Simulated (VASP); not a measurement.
# TlPd3: single point with PBEsol

Crystal: TlPd3.

```
Tl Pd
1.0
    -2.08673    2.08673    3.77333
     2.08673   -2.08673    3.77333
     2.08673    2.08673   -3.77333
Tl Pd
1 3
Direct
  0.00000 0.00000 0.00000
  0.75000 0.25000 0.50000
  0.25000 0.75000 0.50000
  0.50000 0.50000 0.00000
```

| Item | Value |
| --- | --- |
| Program | VASP 6.6.1 |
| Task | single point |
| Functional | PBEsol |
| Potentials or basis | VASP PAW PBE potentials, release 64 (Tl_d, Pd) |
| Cutoff | 520 eV |
| k mesh | 12 × 12 × 12 |
| Occupations | fermi-dirac, width 0.08 eV |
| Spin | no spin polarisation |

- Pressure: -3.2 GPa
- Band gap on the k mesh: zero (an odd number of electrons rules out a gap without spin polarisation)

Stress tensor (GPa, compression positive):
```
-3.25  0.00  0.00
 0.00 -3.25  0.00
 0.00  0.00 -2.98
```

Levels at points of the mesh, in eV from the Fermi level:
```
           k point  band 18  band 19  band 20  band 21  band 22  band 23  band 24  band 25
(0.00, 0.00, 0.00)    -0.88    -0.78    -0.78    -0.31     2.48     3.43     5.69     5.69
(0.50, 0.00, 0.00)    -1.44    -1.42    -1.36    -0.52    -0.20     2.76     3.79     6.20
(0.50, 0.50, 0.00)    -1.04    -0.85    -0.68    -0.59    -0.56    -0.39     0.84     3.39
(0.50, 0.50, 0.50)    -1.00    -0.51    -0.31    -0.31    -0.31     0.65     0.65     5.27
```

Run time: 2.8 min on 1 thread of Intel(R) Xeon(R) 6975P-C (Granite Rapids), on a shared host, peak memory 0.41 GiB.

Caveat: the cell stands under tension; the PAW data sets were made with another functional, which shifts forces and pressure a little; spin-orbit coupling is left out, which moves the levels of the heavy elements.
